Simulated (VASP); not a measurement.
# LuSb (Fm-3m) in VASP: further runs

The runs below take LuSb through single point, relaxation of cell and atoms, with PBEsol.

Everything below comes from runs of VASP 6.6.1. Logs are shortened: lines on timing, memory, paths and dates and some standing lists are left out, and cuts for length are marked.

### 1 The cell of the first run

It takes space group Fm-3m (No. 225, cubic). The conventional cell has a = 6.059 Å, b = 6.059 Å, c = 6.059 Å, α = 90.00°, β = 90.00°, γ = 90.00°. Within 4.0 Å of Lu (site symmetry m-3m) lie 6 Sb at 3.03 Å. Within 4.0 Å of Sb (site symmetry m-3m) lie 6 Lu at 3.03 Å.

### 2 Single point, PBEsol

Input file INCAR:

```
  ALGO = Normal
  EDIFF = 1E-6
  ENCUT = 520
  GGA = PS
  ISIF = 2
  ISMEAR = -1
  LASPH = True
  LCHARG = False
  LREAL = False
  LWAVE = False
  NBANDS = 22
  NELM = 100
  PREC = Accurate
  SIGMA = 0.1
```

Input file KPOINTS:

```
k-points
0
Gamma
  9 9 9
```

Input file POSCAR:

```
LuSb
1.0
    0.0000000000      3.0295544675      3.0295544675
    3.0295544675      0.0000000000      3.0295544675
    3.0295544675      3.0295544675      0.0000000000
Lu Sb
1 1
Direct
    0.0000000000      0.0000000000      0.0000000000
    0.5000000000      0.5000000000      0.5000000000
```

Potentials or basis: VASP PAW PBE potentials, release 64 (Lu, Sb).

The run is started by

```console
cat potpaw_PBE.64/Lu/POTCAR potpaw_PBE.64/Sb/POTCAR > POTCAR
mpirun -np 1 vasp_std > vasp.out
```

OUTCAR:

```text
EDIFF = 1E-6
   ENCUT = 520
   GGA = PS
   ISIF = 2
   ISMEAR = -1
   LASPH = True
   LREAL = False
   NELM = 100
   PREC = Accurate

 ion  position               nearest neighbor table
   1  0.000  0.000  0.000-   2 3.03   2 3.03   2 3.03   2 3.03   2 3.03   2 3.03
   2  0.500  0.500  0.500-   1 3.03   1 3.03   1 3.03   1 3.03   1 3.03   1 3.03

  LATTYP: Found a face centered cubic cell.
 ALAT       =     6.0591089350

  Lattice vectors:

 A1 = (   0.0000000000,   3.0295544675,   3.0295544675)
 A2 = (   3.0295544675,   0.0000000000,   3.0295544675)
 A3 = (   3.0295544675,   3.0295544675,   0.0000000000)

Analysis of symmetry for initial positions (statically):
=====================================================================
 Subroutine PRICEL returns:
 Original cell was already a primitive cell.

 Routine SETGRP: Setting up the symmetry group for a
 face centered cubic supercell.

 Subroutine GETGRP returns: Found 48 space group operations
 (whereof 48 operations were pure point group operations)
 out of a pool of 48 trial point group operations.

The static configuration has the point symmetry O_h .

Analysis of symmetry for dynamics (positions and initial velocities):
=====================================================================
 Subroutine PRICEL returns:
 Original cell was already a primitive cell.

 Routine SETGRP: Setting up the symmetry group for a
 face centered cubic supercell.

 Subroutine GETGRP returns: Found 48 space group operations
 (whereof 48 operations were pure point group operations)
 out of a pool of 48 trial point group operations.

The dynamic configuration has the point symmetry O_h .

 Subroutine INISYM returns: Found 48 space group operations
 (whereof 48 operations are pure point group operations),
 and found     1 'primitive' translations

----------------------------------------------------------------------------------------

                                     Primitive cell

  volume of cell :      55.6117

  direct lattice vectors                    reciprocal lattice vectors
     0.000000000  3.029554468  3.029554468    -0.165040769  0.165040769  0.165040769
     3.029554468  0.000000000  3.029554468     0.165040769 -0.165040769  0.165040769
     3.029554468  3.029554468  0.000000000     0.165040769  0.165040769 -0.165040769

  length of vectors
     4.284437016  4.284437016  4.284437016     0.285858998  0.285858998  0.285858998

  position of ions in fractional coordinates (direct lattice)
     0.000000000  0.000000000  0.000000000
     0.500000000  0.500000000  0.500000000

  ion indices of the primitive-cell ions
   primitive index   ion index
                 1           1
                 2           2

----------------------------------------------------------------------------------------

 KPOINTS: k-points

Automatic generation of k-mesh.
 Grid dimensions read from file:
 generate k-points for:    9    9    9

 Generating k-lattice:

  Cartesian coordinates                     Fractional coordinates (reciprocal lattice)
    -0.018337863  0.018337863  0.018337863     0.111111111  0.000000000  0.000000000
     0.018337863 -0.018337863  0.018337863     0.000000000  0.111111111  0.000000000
     0.018337863  0.018337863 -0.018337863     0.000000000  0.000000000  0.111111111

  Length of vectors
     0.031762111  0.031762111  0.031762111

  Shift w.r.t. Gamma in fractional coordinates (k-lattice)
     0.000000000  0.000000000  0.000000000

 Subroutine IBZKPT returns following result:
 ===========================================

 Found     35 irreducible k-points:

 Following reciprocal coordinates:
            Coordinates               Weight
  0.000000  0.000000  0.000000      1.000000
  0.111111  0.000000  0.000000      8.000000
  0.222222  0.000000  0.000000      8.000000
  0.333333  0.000000  0.000000      8.000000
  0.444444  0.000000  0.000000      8.000000
  0.111111  0.111111  0.000000      6.000000
[... 16 lines left out ...]
 -0.333333  0.333333  0.000000     12.000000
  0.444444  0.444444  0.000000      6.000000
 [... further k-points ...]
   k-points           NKPTS =     35   k-points in BZ     NKDIM =     35   number of bands    NBANDS=     22
   number of dos      NEDOS =    301   number of ions     NIONS =      2
   total plane-waves  NPLWV =  32768
   dimension x,y,z NGX =    32 NGY =   32 NGZ =   32
   dimension x,y,z NGXF=    64 NGYF=   64 NGZF=   64
   ions per type =               1   1
   NGX,Y,Z   is equivalent  to a cutoff of  12.42, 12.42, 12.42 a.u.
   NGXF,Y,Z  is equivalent  to a cutoff of  24.83, 24.83, 24.83 a.u.
 SYSTEM =  unknown system
   PREC   = accura    normal or accurate (medium, high low for compatibility)
   ISTART =      0    job   : 0-new  1-cont  2-samecut
   ICHARG =      2    charge: 1-file 2-atom 10-const
   ISPIN  =      1    spin polarized calculation?
   LNONCOLLINEAR =      F non collinear calculations
   LSORBIT =      F    spin-orbit coupling
   LASPH  =      T    aspherical Exc in radial PAW
   ENCUT  =  520.0 eV  38.22 Ry    6.18 a.u.   7.97  7.97  7.97*2*pi/ulx,y,z
   NELM   =    100;   NELMIN=  2; NELMDL= -5     # of ELM steps
   EDIFF  = 0.1E-05   stopping-criterion for ELM
   LREAL  =      F    real-space projection
   EDIFFG = 0.1E-04   stopping-criterion for IOM
   NSW    =      0    number of steps for IOM
   IBRION =     -1    ionic relax: 0-MD 1-quasi-New 2-CG
   NFREE  =      0    steps in history (QN), initial steepest desc. (CG)
   ISIF   =      2    stress and relaxation
   ISYM   =      2    0-nonsym 1-usesym 2-fastsym
   POTIM  = 0.5000    time-step for ionic-motion
   TEBEG  =    0.0;   TEEND  =   0.0 temperature during run
   PSTRESS=    0.0 pullay stress
   NELECT =      30.0000    total number of electrons
   NUPDOWN=      -1.0000    fix difference up-down
   EMIN   =  10.00;   EMAX   =-10.00  energy-range for DOS
   EFERMI =   0.00;   METHOD = LEGACY
   ISMEAR =    -1;   SIGMA  =   0.10  broadening in eV -4-tet -1-fermi 0-gaus
   EFERMI_NEDOS =   21; number of points for ismear=-14 and -15
   IALGO  =     38    algorithm
   IMIX   =      4    mixing-type and parameters
     AMIX     =   0.40;   BMIX     =  1.00
     AMIX_MAG =   1.60;   BMIX_MAG =  1.00
  volume/ion in A,a.u.               =      27.81       187.64
  Fermi-wavevector in a.u.,A,eV,Ry     =   1.332682  2.518404 24.164504  1.776041
  Thomas-Fermi vector in A             =   2.461598
   LORBIT       =      0    0 simple, 1 ext, 2 COOP (PROOUT), +10 PAW based schemes
   GGA     = PS    functional components
   LHFCALC =     F    Hartree Fock is set to
   AEXX    =    0.0000 exact exchange contribution
   IVDW    =     0    specifies the selected vdW correction
   LEPSILON=     F    determine dielectric tensor
   LRPA    =     F    only Hartree local field effects (RPA)
 non-spin polarized calculation
  energy-cutoff  :      520.00
  volume of cell :       55.61
 maximum number of plane-waves:      1516
   NGX = 15   NGY = 15   NGZ = 15

 number of electron      30.0000007 magnetization

 Free energy of the ion-electron system (eV)
  ---------------------------------------------------
  ext. energy  EPLUGINS =         0.00000000
  ---------------------------------------------------
  free energy    TOTEN  =       -11.54667291 eV

  energy without entropy =      -11.53514758  energy(sigma->0) =      -11.54091025

 E-fermi :   4.8789     XC(G=0): -10.4618

 val. band max:        4.6490000608   @ k =   0.3333   0.3333   0.0000
 cond. band min:       4.9022989650   @ k =   0.1111   0.0000   0.0000
 fundamental gap:      0.2532989042
 Fermi energy:         4.8789473909

 k-point     1 :       0.0000    0.0000    0.0000
  band No.  band energies     occupation
      1     -51.6921      2.00000
      2     -22.3362      2.00000
      3     -22.3362      2.00000
      4     -22.3362      2.00000
      5      -5.5765      2.00000
      6      -0.4075      2.00000
[... 14 lines left out ...]
     21       8.5092      0.00000
     22      11.5751      0.00000

 k-point     2 :       0.1111    0.0000    0.0000
  band No.  band energies     occupation
      1     -51.6920      2.00000
      2     -22.3437      2.00000
      3     -22.3365      2.00000
      4     -22.3365      2.00000
      5      -5.4309      2.00000
      6      -0.4089      2.00000
[... 14 lines left out ...]
     21       9.4979      0.00000
     22      12.0060      0.00000

 k-point     3 :       0.2222    0.0000    0.0000
  band No.  band energies     occupation
      1     -51.6916      2.00000
      2     -22.3626      2.00000
      3     -22.3374      2.00000
      4     -22.3374      2.00000
      5      -5.0181      2.00000
      6      -0.4115      2.00000
[... 14 lines left out ...]
     21      10.9133      0.00000
     22      12.4651      0.00000

 k-point     4 :       0.3333    0.0000    0.0000
  band No.  band energies     occupation
      1     -51.6912      2.00000
      2     -22.3840      2.00000
      3     -22.3384      2.00000
      4     -22.3384      2.00000
      5      -4.4278      2.00000
      6      -0.4088      2.00000
[... 14 lines left out ...]
     21      10.5459      0.00000
     22      12.8718      0.00000

 k-point     5 :       0.4444    0.0000    0.0000
  band No.  band energies     occupation
      1     -51.6910      2.00000
      2     -22.3978      2.00000
      3     -22.3391      2.00000
      4     -22.3390      2.00000
      5      -3.9046      2.00000
      6      -0.3847      2.00000
[... 417 lines left out ...]
 k-point    22 :      -0.4444    0.3333    0.0000
  band No.  band energies     occupation
      1     -51.6905      2.00000
      2     -22.3836      2.00000
      3     -22.3659      2.00000
      4     -22.3518      2.00000
      5      -3.8999      2.00000
      6      -0.3971      2.00000
[... 14 lines left out ...]
     21      10.5319      0.00000
     22      13.5718      0.00000

 k-point    23 :      -0.3333    0.3333    0.0000
  band No.  band energies     occupation
      1     -51.6905      2.00000
      2     -22.3771      2.00000
      3     -22.3743      2.00000
      4     -22.3468      2.00000
      5      -3.8110      2.00000
      6      -0.3963      2.00000
[... 14 lines left out ...]
     21      10.8462      0.00000
     22      13.2910      0.00000

 k-point    24 :       0.4444    0.4444    0.0000
  band No.  band energies     occupation
      1     -51.6904      2.00000
      2     -22.3879      2.00000
      3     -22.3575      2.00000
      4     -22.3575      2.00000
      5      -4.0795      2.00000
      6      -0.3971      2.00000
[... 14 lines left out ...]
     21      10.3244      0.00000
     22      15.5663      0.00000

 [... further k-points ...]
[... 5 lines left out ...]
  --------------------------------------------------------------------------------------
  -------------------------------------------------------------------------------------
  Total       -0.5909034     -0.5909034     -0.5909034      0.0000000      0.0000000     -0.0000000
  in kB      -17.0239677    -17.0239677    -17.0239677      0.0000000      0.0000000     -0.0000000
  external PRESSURE =     -17.0239677 kB  Pullay stress =       0.0000000 kB

 VOLUME and BASIS-vectors are now :
 -----------------------------------------------------------------------------
  energy-cutoff  :      520.00
  volume of cell :       55.61
      direct lattice vectors                 reciprocal lattice vectors
     0.000000000  3.029554468  3.029554468    -0.165040769  0.165040769  0.165040769
     3.029554468  0.000000000  3.029554468     0.165040769 -0.165040769  0.165040769
     3.029554468  3.029554468  0.000000000     0.165040769  0.165040769 -0.165040769

 POSITION                                       TOTAL-FORCE (eV/Angst)
 -----------------------------------------------------------------------------------
      0.00000      0.00000      0.00000         0.000000      0.000000      0.000000
      3.02955      3.02955      3.02955         0.000000     -0.000000     -0.000000
 -----------------------------------------------------------------------------------
    total drift:                                0.000000     -0.000000     -0.000000

  FREE ENERGIE OF THE ION-ELECTRON SYSTEM (eV)
  ---------------------------------------------------
  free  energy   TOTEN  =       -11.5466729078 eV

  energy  without entropy=      -11.5351475822  energy(sigma->0) =      -11.54091025
```

Wall time 20 s (1 thread of AMD EPYC 9R45 (Zen 5), shared host); peak memory 0.18 GiB.

Results:

* Free energy: -11.5467 eV
* Pressure: -1.7 GPa
* Band gap on the k mesh: zero (bands 15 and 16 overlap by 1.37 eV)

Caveat: the PAW data sets were made with another functional, which shifts forces and pressure a little; spin-orbit coupling is left out, which moves the levels of the heavy elements.

(Continued in part 2 of 2.)

The gap in the log of VASP goes by the Fermi energy; the results here count the filled bands.